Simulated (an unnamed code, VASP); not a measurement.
# Mn3GaC in two plane-wave programs, part 2 of 2

One calculation is typed for both programs; each brings its own data sets and cutoff. How far apart do they land? The cell is taken from a series of VASP runs on this material, whose earlier steps may have relaxed, scaled or displaced it; both programs get it as it stands.

VASP 6.6.1 and the unnamed code.

So far: Set-up; VASP: relaxation of cell and atoms, PBEsol with D3(BJ).

## (3) the unnamed code: relaxation of cell and atoms, PBEsol with D3(BJ)

Level of this step: the unnamed code beside VASP: Kohn-Sham DFT, plane waves, PBEsol with D3(BJ) (unnamed code).

The unnamed code runs on its default PAW (the set named soft_2) files.

The same cell, functional, mesh and smearing now go to the unnamed code, which takes its cutoff from its data sets.

input.yaml

```yaml
crystal:
  lattice:
    - [3.7365566507, 0.0, 0.0]
    - [0.0, 3.7367810478, 0.0]
    - [0.0, 0.0, 3.7365566507]
  atoms:
    - { symbol: Ga, position: [0.0, 0.0, 0.0] }
    - { symbol: Mn, position: [0.5, 0.5, 0.0], spin: 4.0 }
    - { symbol: Mn, position: [0.5, 0.0, 0.5], spin: -4.0 }
    - { symbol: Mn, position: [0.0, 0.5, 0.5], spin: 4.0 }
    - { symbol: C, position: [0.5, 0.5, 0.5] }
hamiltonian:
  xc: pbesol
  pseudopotentials: { kind: paw }
  dispersion: d3bj
magnetization:
  spin_polarized: true
kpoints:
  mp_grid: { grid: [8, 8, 8] }
scf:
  occupations: { method: methfessel_paxton, width: 0.15 }
relax:
  f_tol: 0.01
  max_steps: 60
  cell: { stress_tol: 0.05 }
output:
  forces: true
  stress: true
```

Run with:

```sh
$ dft run input.yaml --threads 4 --pin off --max-ram 9216MiB --backend cpu --events-out ev --progress --plain --runs-dir out
```

Numbers of over 12 decimals in the logs are rounded to 6 here.

Log:

```text
Engine: dft, aarch64-unknown-linux-gnu
Pseudopotentials: kind: paw
Pseudopotential: Ga, paw, valence charge 13, recommended cutoff 420 eV (normal), Ga.paw
Pseudopotential: Mn, paw, valence charge 15, recommended cutoff 420 eV (normal), Mn.paw
Pseudopotential: C, paw, valence charge 4, recommended cutoff 420 eV (normal), C.paw
Functional definition: PBEsol
  exchange = pbesol_x
  correlation = pbesol_c
Crystal: 5 atoms, lattice volume = 52.172 Å³
Basis set: ecut = 420 eV, 1021 PW (Γ), exchange–correlation on 50×50×50 points (8 copies of the dense FFT grid, shifted against one another)
Bands: 45, of which v1, the nominal top of the filled ones, is band 31 counted from 1 (30 counted from 0)
Symmetry: 16 space group operations
Space group: P4/mmm (ITA 123), of the structure as read, at distance tolerance 3.7e-5 Å
Magnetic group: BNS 123.339 (UNI 999), of the structure as read, at distance tolerance 3.7e-5 Å
k-points: 75 of 512
Non-local potential: Ga, projectors of the file, l = 0: 2, l = 1: 2, l = 2: 3, l = 3: 1
Non-local potential: Mn, projectors of the file, l = 0: 3, l = 1: 2, l = 2: 3, l = 3: 1
Non-local potential: C, projectors of the file, l = 0: 2, l = 1: 2, l = 2: 1
PAW form: soft (Blöchl's): semilocal exchange-correlation on the pseudo side does not see the compensation charge
PAW frozen core: Ga, regenerated for the run's functional, and the local potential with it (the file was generated under x = pbe(κ = 0.804, μ = 0.219515), c = pbe(β = 0.066725))
PAW frozen core: Mn, regenerated for the run's functional, and the local potential with it (the file was generated under x = pbe(κ = 0.804, μ = 0.219515), c = pbe(β = 0.066725))
PAW frozen core: C, regenerated for the run's functional, and the local potential with it (the file was generated under x = pbe(κ = 0.804, μ = 0.219515), c = pbe(β = 0.066725))
PAW one-centre angular grid: Ga, 590 points (default); XC on 64 Gauss nodes
PAW one-centre angular grid: Mn, 590 points (default); XC on 64 Gauss nodes
PAW one-centre angular grid: C, 110 points (default); XC on 64 Gauss nodes
Initial density: superposition of atomic densities (chi_scale 0.1, normalization cell, long waves kept (reshape's long-wave potential 0.00 eV rms))
Starting moments: Σ|m| = 12 μB on 3 of 5 sites
Initial wavefunctions: pseudopotential atomic-orbital guess
Functional: x = pbesol(κ = 0.804, μ = 0.123457), c = pbesol(β = 0.046)
SCF iter   1: F=—  HF=-15595.467951 eV  |F-HF|=—  |Δ(HF+E_count)|=         —  Δρ=9.16e-2 (↑9.16e-2 ↓7.87e-2)  dr2=9.65e0  dr2_m=1.69e0  M=3.059 μB ∫|m|=9.618 μB  β_m=0.30  ethr=3.10e-3  ⟨swp⟩=5.5  Hψ=23539  notcnv=0  defer=75
Mixer restart at iter 1: flushing history
preconditioner: auto → Kerker (q_TF=auto, 2.808 Å⁻¹)  [metal: Δε(μ)=0.006 eV  Ē_g=12.703 eV  σ=0.150 eV  W_gap=0.02  n_scr=18 (ndim 8)  ℏωp=31.7 eV  f_vac=0.000  D(μ)=4.09/eV (n_scr^D=56)]
spin=Collinear: Kerker preconditioning applied to the charge; magnetization (m = ρ↑ − ρ↓) channel mixes plain (no charge-response kernel on spin).
SCF iter   2: F=—  HF=-15593.658459 eV  |F-HF|=—  |Δ(HF+E_count)|=    1.81e0  Δρ=5.03e-2 (↑5.03e-2 ↓4.89e-2)  dr2=2.74e0  dr2_m=8.06e-1  M=3.056 μB ∫|m|=9.507 μB  β_m=0.46  ethr=3.10e-3  ⟨swp⟩=3.1  Hψ=11453  notcnv=0  defer=866
SCF iter   3: F=—  HF=-15595.803258 eV  |F-HF|=—  |Δ(HF+E_count)|=    2.14e0  Δρ=3.96e-2 (↑3.63e-2 ↓3.96e-2)  dr2=4.62e-1  dr2_m=6.15e-1  M=2.802 μB ∫|m|=8.739 μB  β_m=0.73  ethr=3.10e-3  ⟨swp⟩=2.0  Hψ=9284  notcnv=0  defer=882
SCF iter   4: F=—  HF=-15597.188768 eV  |F-HF|=—  |Δ(HF+E_count)|=    1.39e0  Δρ=3.69e-2 (↑3.50e-2 ↓3.69e-2)  dr2=2.28e-1  dr2_m=5.84e-1  M=2.405 μB ∫|m|=7.883 μB  β_m=0.13  ethr=7.45e-4  ⟨swp⟩=2.1  Hψ=9513  notcnv=0  defer=867
SCF iter   5: F=—  HF=-15599.285186 eV  |F-HF|=—  |Δ(HF+E_count)|=         —  Δρ=1.21e-1 (↑1.21e-1 ↓1.05e-1)  dr2=3.35e-1  dr2_m=6.01e0  M=0.721 μB ∫|m|=4.758 μB  β_m=1.00  ethr=3.68e-4  ⟨swp⟩=2.2  Hψ=9792  notcnv=0  defer=829
Mixer restart at iter 5: flushing history
SCF iter   6: F=—  HF=-15598.639312 eV  |F-HF|=—  |Δ(HF+E_count)|=   6.46e-1  Δρ=2.97e-2 (↑2.96e-2 ↓2.97e-2)  dr2=1.48e0  dr2_m=8.72e-3  M=0.724 μB ∫|m|=4.803 μB  β_m=0.86  ethr=8.06e-5  ⟨swp⟩=3.3  Hψ=14623  notcnv=0  defer=827
SCF iter   7: F=—  HF=-15598.877854 eV  |F-HF|=—  |Δ(HF+E_count)|=   2.39e-1  Δρ=4.23e-2 (↑4.23e-2 ↓2.78e-2)  dr2=9.75e-1  dr2_m=2.41e-1  M=0.598 μB ∫|m|=4.147 μB  β_m=0.56  ethr=8.06e-5  ⟨swp⟩=3.8  Hψ=17118  notcnv=0  defer=804
SCF iter   8: F=—  HF=-15598.460398 eV  |F-HF|=—  |Δ(HF+E_count)|=   4.17e-1  Δρ=9.08e-3 (↑9.08e-3 ↓7.34e-3)  dr2=2.09e-2  dr2_m=2.66e-2  M=0.658 μB ∫|m|=4.384 μB  β_m=0.82  ethr=8.06e-5  ⟨swp⟩=3.0  Hψ=15023  notcnv=0  defer=830
SCF iter   9: F=—  HF=-15598.442900 eV  |F-HF|=—  |Δ(HF+E_count)|=   1.75e-2  Δρ=2.80e-3 (↑2.80e-3 ↓1.91e-3)  dr2=7.23e-3  dr2_m=4.55e-4  M=0.661 μB ∫|m|=4.294 μB  β_m=0.78  ethr=3.38e-5  ⟨swp⟩=2.0  Hψ=11553  notcnv=0  defer=830
SCF iter  10: F=—  HF=-15598.443147 eV  |F-HF|=—  |Δ(HF+E_count)|=   2.47e-4  Δρ=1.86e-3 (↑1.21e-3 ↓1.86e-3)  dr2=1.98e-3  dr2_m=5.10e-4  M=0.673 μB ∫|m|=4.294 μB  β_m=0.76  ethr=1.17e-5  ⟨swp⟩=2.0  Hψ=9500  notcnv=0  defer=830
[...]
SCF iter  19: F=—  HF=-15598.418103 eV  |F-HF|=—  |Δ(HF+E_count)|=   2.32e-6  S|Δr|=    0.00e0  Δρ=3.64e-5 (↑2.21e-5 ↓3.64e-5)  dr2=8.19e-7  dr2_m=1.50e-7  M=0.747 μB ∫|m|=4.367 μB  β_m=0.65  ethr=6.64e-10  ⟨swp⟩=2.7  Hψ=11292  notcnv=0  defer=830
SCF iter  20: F=—  HF=-15598.418103 eV  |F-HF|=—  |Δ(HF+E_count)|=   3.22e-7  S|Δr|=    0.00e0  Δρ=9.72e-6 (↑9.31e-6 ↓9.72e-6)  dr2=3.33e-8  dr2_m=2.70e-8  M=0.747 μB ∫|m|=4.367 μB  β_m=0.82  ethr=1.61e-10  ⟨swp⟩=3.0  Hψ=25945  notcnv=0
SCF iter  21: F=-15598.418103 eV  HF=-15598.418103 eV  |F-HF|=2.03e-8  |Δ(HF+E_count)|=   2.19e-8  S|Δr|=    0.00e0  Δρ=7.54e-6 (↑7.54e-6 ↓3.42e-6)  dr2=2.58e-8  dr2_m=1.09e-8  M=0.747 μB ∫|m|=4.367 μB  ethr=5.37e-11  ⟨swp⟩=3.5  Hψ=16883  notcnv=0
SCF 1 converged in 21 iterations: F = -15598.418103 eV  dr2 = 2.58e-8
  greatest PAW one-centre occupation: 1.001 electrons in one spin orbital (limit 2), on the Mn atom at site 2 (counted from 0), in its partial waves of l = 1
relax step   1: F+E_penalty+E_count = -15598.41810308 eV  Δ(F+E_penalty+E_count) = +0.000e0 eV  max|allowed force component| = 1.423e-28 eV/Å  Δτ_max = 0.0000 Å  P = +1.440 GPa  Ω = 52.172 Å³  (21 SCF iters, dr2 threshold 1.00e-7 eV, accepted)
[...]
relax step   2: F+E_penalty+E_count = -15598.42025992 eV  Δ(F+E_penalty+E_count) = -2.157e-3 eV  max|allowed force component| = 2.146e-28 eV/Å  Δτ_max = 0.0000 Å  P = +0.708 GPa  Ω = 52.349 Å³  energy of the carried Pulay correction = -1.764e-4 eV  (11 SCF iters, dr2 threshold 5.00e-7 eV, accepted)
[...]
relax step   3: F+E_penalty+E_count = -15598.42102348 eV  Δ(F+E_penalty+E_count) = -7.636e-4 eV  max|allowed force component| = 2.122e-29 eV/Å  Δτ_max = 0.0000 Å  P = +0.036 GPa  Ω = 52.520 Å³  energy of the carried Pulay correction = -3.471e-4 eV  (11 SCF iters, dr2 threshold 5.00e-7 eV, accepted)
[...]
relax step   4: F+E_penalty+E_count = -15598.42137674 eV  Δ(F+E_penalty+E_count) = -3.533e-4 eV  max|allowed force component| = 1.138e-29 eV/Å  Δτ_max = 0.0000 Å  P = +0.045 GPa  Ω = 52.520 Å³  stress off target by 5.71e-2 GPa  SCF on the basis re-selected at this cell (its energy is not comparable with the rows above)  (9 SCF iters)
[...]
relax step   5: F+E_penalty+E_count = -15598.42136694 eV  Δ(F+E_penalty+E_count) = +9.806e-6 eV  max|allowed force component| = 2.359e-29 eV/Å  Δτ_max = 0.0000 Å  P = -0.004 GPa  Ω = 52.531 Å³  energy of the carried Pulay correction = -1.140e-5 eV  (7 SCF iters, dr2 threshold 8.16e-9 eV, accepted)
[...]
relax step   6: F+E_penalty+E_count = -15598.42138078 eV  Δ(F+E_penalty+E_count) = -1.384e-5 eV  max|allowed force component| = 2.410e-29 eV/Å  Δτ_max = 0.0000 Å  P = -0.004 GPa  Ω = 52.531 Å³  stress off target by 5.80e-3 GPa  SCF on the basis re-selected at this cell (its energy is not comparable with the rows above)  (7 SCF iters)
basis re-selected at this cell: Δ(F+E_penalty+E_count) = -1.384e-5 eV, ΔP = +0.000 GPa vs the last step (what re-selecting the basis moved, of the pressure what is left beyond the Pulay correction that the steps carried, after the strain that the cell walked since its last selection, with what the two solves' SCF thresholds leave and, on support functions, any second-order correction that the steps lacked; it is no m [...]
SCF converged after 7 iterations
Stability not checked: this state was not tested for a lower state beside it, because cold or Methfessel-Paxton smearing, or corrected tetrahedra, fill the levels in a way that the test cannot read (fill_not_monotonic; see scf.lower_state_search)
Magnetization: 0.7284 μB (31.3642 up, 30.6358 down)
Absolute magnetization: 4.4877 μB (∫|ρ↑−ρ↓|, with the PAW one-centre terms)
Spin contamination: 1.4964 ħ² per cell (⟨S²⟩ above its minimum at these occupations)
Per-site moments (μB) at R_I (Å): [(-0.019255, 1.090119), (1.058125, 0.770831), (-1.472331, 0.775675), (1.058125, 0.770831), (-0.017254, 0.770831)]
Free energy (F): -15598.421381 eV
Harris-Foulkes:  -15598.421381 eV  (|F-HF|=2.55e-11)
Internal energy: -15598.425692 eV  (E = F + TS)
E sigma→0 (E₀):  -15598.422459 eV
Entropy (-TS):   0.004312 eV (0.862 meV/atom)
Fermi energy:    17.503008 eV
--- Per-component energies (eV) ---
  E_band       = -499.229522
  E_kinetic    = 1139.504932
  E_local      = -6770.035647  (includes V_loc(G=0)·N_el)
  E_nonlocal   = 1173.941159
  E_hartree    = 2912.303080
  E_xc         = -463.771610
  E_vxc        = -564.631145  (∫ρ·V_xc dr)
  E_paw        = -5850.574377  (= ΣΔE_a)
  E_vpaw       = -1302.614355  (= ΣTr[D̂ρ^β])
  E_aug_tail   = -0.000176  (compensation charges beyond the density's cutoff)
  E_ewald      = -7739.601367
  E_disp       = -1.584716  (pairwise vdW)
  E_core_change = 1.393029  (= ΣΔE_core)
  E_smearing   = 0.004312  (= −TS)
  E_closure    = 0.000000  (closes the sum)
  Σ components = -15598.421381   (vs F -15598.421381, Δ=0.00e0)
--- Forces (eV/Å), atoms counted from 1 ---
  atom   1  Ga     0.00000000    -0.00000000     0.00000000
  atom   2  Mn     0.00000000    -0.00000000     0.00000000
  atom   3  Mn    -0.00000000     0.00000000     0.00000000
  atom   4  Mn     0.00000000     0.00000000     0.00000000
  atom   5  C      0.00000000    -0.00000000    -0.00000000
  max |Σ_I F_I| component: 3.18e-29 eV/Å
--- Stress (GPa, compression-positive) ---
       -0.005801      -0.000000       0.000000
       -0.000000      -0.000101      -0.000000
        0.000000      -0.000000      -0.005801
  P = ⅓ Tr σ = -0.0039 GPa (-0.039 kbar)
--- Relaxed structure (4 steps of the walk, 4 accepted, 2 SCFs on fresh bases) ---
  F+E_penalty+E_count = -15598.42138078 eV   max|allowed force component| = 2.410e-29 eV/Å   (the final SCF, on the basis selected at the relaxed cell)
  cell:  # Å, volume = 52.5311 Å³
    - [3.737361, 0, 0]
    - [0, 3.760850, 0]
    - [0, 0, 3.737361]
  atoms:
    - { symbol: Ga, position: [0, 0, 0] }
    - { symbol: Mn, position: [0.5, 0.5, 0] }
    - { symbol: Mn, position: [0.5, 0, 0.5] }
    - { symbol: Mn, position: [0, 0.5, 0.5] }
    - { symbol: C, position: [0.5, 0.5, 0.5] }
```

The job ended after 44 s (4 threads of Arm Neoverse V2, shared host; peak memory 0.56 GiB; 2.6 min of CPU time).

## (4) Side by side

Known differences besides the potentials themselves: both relaxations stop at a tolerance, which leaves soft axes loose, and VASP keeps its plane-wave basis; the data sets hold 62 valence electrons in the unnamed code (default PAW (the set named soft_2) files) and 56 in VASP; the cutoff is 420 eV in the unnamed code and 520 eV in VASP; the unnamed code makes its cores anew for this functional, VASP keeps those of its PBE data sets; VASP leaves aspherical gradient terms in its spheres out (LASPH is not set), the unnamed code keeps them; the unnamed code adds a Pulay correction to the stress that steers its cell, VASP none; site moments are counted in spheres of each program's own size. Total energies have different zeros and are not compared.

Both answers:

| quantity | unnamed code | VASP | difference |
| --- | --- | --- | --- |
| volume (Å³) | 52.53 | 52.64 | -0.22 % |
| edge a after relaxation, in the typed setting (Å) | 3.737 | 3.740 | -0.06 % |
| edge b after relaxation, in the typed setting (Å) | 3.761 | 3.764 | -0.09 % |
| total moment (μB) | 0.73 | 0.71 | +0.02 |
| moment on Mn3 (μB) | -1.47 | -1.78 | +0.30 |
| moment on Mn2 (μB) | 1.06 | 1.26 | -0.20 |
| moment on Mn4 (μB) | 1.06 | 1.26 | -0.20 |

The walks stopped with 0.00 GPa left in the unnamed code and -0.04 GPa in VASP; each walk ends within a tolerance, so the volume difference is uncertain by about these residues over the bulk modulus, most in soft cells.

## (5) the unnamed code: relaxation of cell and atoms, RPBE

The relaxed volume is the usual yardstick between codes: its relative difference is about their pressure difference at one cell divided by the bulk modulus. The cell compared in this pair holds 58.11 Å³, against 52.17 Å³ for the pair before.

The cell is taken from a series of VASP runs on this material, whose earlier steps may have relaxed, scaled or displaced it; both programs get it as it stands.

input.yaml, the sections that differ from step 3:

```yaml
crystal:
  lattice:
    - [3.8506634786, 0.0, 0.0]
    - [0.0, 3.9187135185, 0.0]
    - [0.0, 0.0, 3.8506634786]
  atoms:
    - { symbol: Ga, position: [0.0, 0.0, 0.0] }
    - { symbol: Mn, position: [0.5, 0.5, 0.0], spin: 4.0 }
    - { symbol: Mn, position: [0.5, 0.0, 0.5], spin: -4.0 }
    - { symbol: Mn, position: [0.0, 0.5, 0.5], spin: 4.0 }
    - { symbol: C, position: [0.5, 0.5, 0.5] }
hamiltonian:
  xc: rpbe
  pseudopotentials: { kind: paw }
# magnetization, kpoints, scf, relax, output: as in step 3
```

Log:

```text
[...]
Crystal: 5 atoms, lattice volume = 58.105 Å³
Basis set: ecut = 420 eV, 1157 PW (Γ), exchange–correlation on 54×54×54 points (8 copies of the dense FFT grid, shifted against one another)
Bands: 45, of which v1, the nominal top of the filled ones, is band 31 counted from 1 (30 counted from 0)
Symmetry: 16 space group operations
[...]
cell:  # Å, volume = 57.9319 Å³
    - [3.847580, 0.0, 0]
    - [0.0, 3.913297, 0.0]
    - [0, 0.0, 3.847580]
  atoms:
    - { symbol: Ga, position: [0, 0.0, 0] }
    - { symbol: Mn, position: [0.500000, 0.500000, 0] }
    - { symbol: Mn, position: [0.500000, 0.0, 0.500000] }
    - { symbol: Mn, position: [0, 0.500000, 0.500000] }
    - { symbol: C, position: [0.500000, 0.500000, 0.500000] }
[key lines of the parts left out:]
SCF converged after 9 iterations
Magnetization: 0.6133 μB (31.3066 up, 30.6934 down)
Free energy (F): -15751.696442 eV
Fermi energy:    15.959887 eV
P = ⅓ Tr σ = -0.0091 GPa (-0.091 kbar)
```

It took 29 s on 4 threads; peak memory 0.59 GiB; 1.8 min of CPU time.

## (6) VASP: relaxation of cell and atoms, RPBE

The same cell, functional, mesh and smearing now go to VASP, with its own data sets and cutoff.

INCAR

```
SYSTEM = Mn3GaC
PREC = Accurate
ENCUT = 520
EDIFF = 1E-06
NELM = 100
ISMEAR = 1
SIGMA = 0.15
LREAL = .FALSE.
ALGO = Normal
GGA = RP
NBANDS = 37
ISPIN = 2
MAGMOM = 0 4 -4 4 0
LMAXMIX = 4
LORBIT = 11
LWAVE = .FALSE.
LCHARG = .FALSE.
KPAR = 4
IBRION = 2
NSW = 50
ISIF = 3
EDIFFG = -0.004
```

POSCAR

```
Mn3GaC
1.0
    3.8506634786      0.0000000000      0.0000000000
    0.0000000000      3.9187135185      0.0000000000
    0.0000000000      0.0000000000      3.8506634786
Ga Mn C
1 3 1
Direct
    0.0000000000      0.0000000000      0.0000000000
    0.5000000000      0.5000000000      0.0000000000
    0.5000000000      0.0000000000      0.5000000000
    0.0000000000      0.5000000000      0.5000000000
    0.5000000000      0.5000000000      0.5000000000
```

KPOINTS

```
Automatic mesh
0
Gamma
8 8 8
0 0 0
```

Potentials, in the order of the species: Ga_d, Mn_pv and C (PBE family, release 64).

Run with:

```sh
$ mpirun -np 4 vasp_std
```

Log:

```text
[banner, memory and clock lines left out]
running    4 mpi-ranks, on    1 nodes
[...]
[... a notice as in an earlier step ...]

 LDA part: xc-table for (Slater+PW92), standard interpolation
 POSCAR, INCAR and KPOINTS ok, starting setup
[...]
entering main loop
       N       E                     dE             d eps       ncg     rms          rms(c)
DAV:   1     0.616258076778E+03    0.61626E+03   -0.30944E+04 12267   0.241E+03
DAV:   2     0.213519908739E+02   -0.59491E+03   -0.57448E+03 11120   0.595E+02
DAV:   3    -0.409831133111E+02   -0.62335E+02   -0.60236E+02 12106   0.183E+02
DAV:   4    -0.438180193895E+02   -0.28349E+01   -0.27992E+01 12803   0.386E+01
[...]
DAV:  14    -0.372370483191E+02   -0.13698E-04   -0.94580E-05 12764   0.591E-02    0.267E-02
DAV:  15    -0.372370488730E+02   -0.55389E-06   -0.11976E-05 12241   0.271E-02    0.959E-03
DAV:  16    -0.372370484667E+02    0.40629E-06   -0.11257E-06  6649   0.843E-03
   1 F= -.37237048E+02 E0= -.37238169E+02  d E =-.372370E+02  mag=     0.6228
[...]
reached required accuracy - stopping structural energy minimisation
```

Hardware: 4 MPI ranks of Intel Xeon 6975P-C (Granite Rapids), shared host.

Parts of OUTCAR (step 6):

```text
  Total        0.0029086     -0.0005058      0.0029086     -0.0000000      0.0000000      0.0000000
  in kB        0.0802016     -0.0139461      0.0802016     -0.0000000      0.0000000      0.0000000
  external PRESSURE =       0.0488191 kB  Pullay stress =       0.0000000 kB

 POSITION                                       TOTAL-FORCE (eV/Angst)
 -----------------------------------------------------------------------------------
      0.00000      0.00000      0.00000         0.000000      0.000000      0.000000
      1.92533      1.95936      0.00000         0.000000      0.000000      0.000000
      1.92533      0.00000      1.92533         0.000000      0.000000      0.000000
      0.00000      1.95936      1.92533         0.000000      0.000000      0.000000
      1.92533      1.95936      1.92533         0.000000      0.000000      0.000000
 -----------------------------------------------------------------------------------
    total drift:                                0.000000      0.000000     -0.000000

  FREE ENERGIE OF THE ION-ELECTRON SYSTEM (eV)
  ---------------------------------------------------
  free  energy   TOTEN  =       -37.2370484667 eV

  energy  without entropy=      -37.2404100462  energy(sigma->0) =      -37.23816899

 magnetization (x)
# of ion       s       p       d       tot
------------------------------------------
    1       -0.010  -0.033   0.002  -0.040
    2        0.016   0.016   1.575   1.608
    3       -0.032  -0.034  -2.446  -2.511
    4        0.016   0.016   1.575   1.608
    5       -0.003  -0.023   0.000  -0.027
--------------------------------------------------
tot         -0.012  -0.058   0.707   0.637

[... 2 parts as in an earlier step ...]

[... 2 further parts left out ...]
[key lines of the parts left out:]
E-fermi :   8.7424
```

## (7) Comparison

The two programs side by side:

| quantity | unnamed code | VASP | difference |
| --- | --- | --- | --- |
| volume (Å³) | 57.93 | 58.11 | -0.30 % |
| edge a after relaxation, in the typed setting (Å) | 3.848 | 3.851 | -0.08 % |
| edge b after relaxation, in the typed setting (Å) | 3.913 | 3.919 | -0.14 % |
| total moment (μB) | 0.61 | 0.62 | -0.01 |
| moment on Mn3 (μB) | -2.15 | -2.51 | +0.36 |
| moment on Mn2 (μB) | 1.37 | 1.61 | -0.24 |
| moment on Mn4 (μB) | 1.37 | 1.61 | -0.24 |

The walks stopped with -0.01 GPa left in the unnamed code and 0.00 GPa in VASP; each walk ends within a tolerance, so the volume difference is uncertain by about these residues over the bulk modulus, most in soft cells.

## (8) Results

```yaml
difference_in_volume_relaxation_of_cell_and_atoms_pbesol_with_d3_bj: -0.22 %
difference_in_volume_relaxation_of_cell_and_atoms_rpbe: -0.30 %
```

**Reading.** The difference in volume is -0.30 % (relaxation of cell and atoms, RPBE), within the 1.2 % picked in this series as the mark of a large difference, as far as the stopping tolerances let one tell. Such differences can come from data sets, numerical settings and the points named under the comparisons, not from the functional's error against experiment.

[Lines on the potential files, build, host, timing and source positions are cut from VASP's logs without a mark.]

[Logs are printed without paths, hosts, clocks, repeated set-up lines and the standing remarks that a program may print on its own settings, such as how far it seeks lower states.]

[Hosts, paths, dates, database ids (printed as entryN), source tags and the programs' standing remarks are cut or masked in the printed files.]
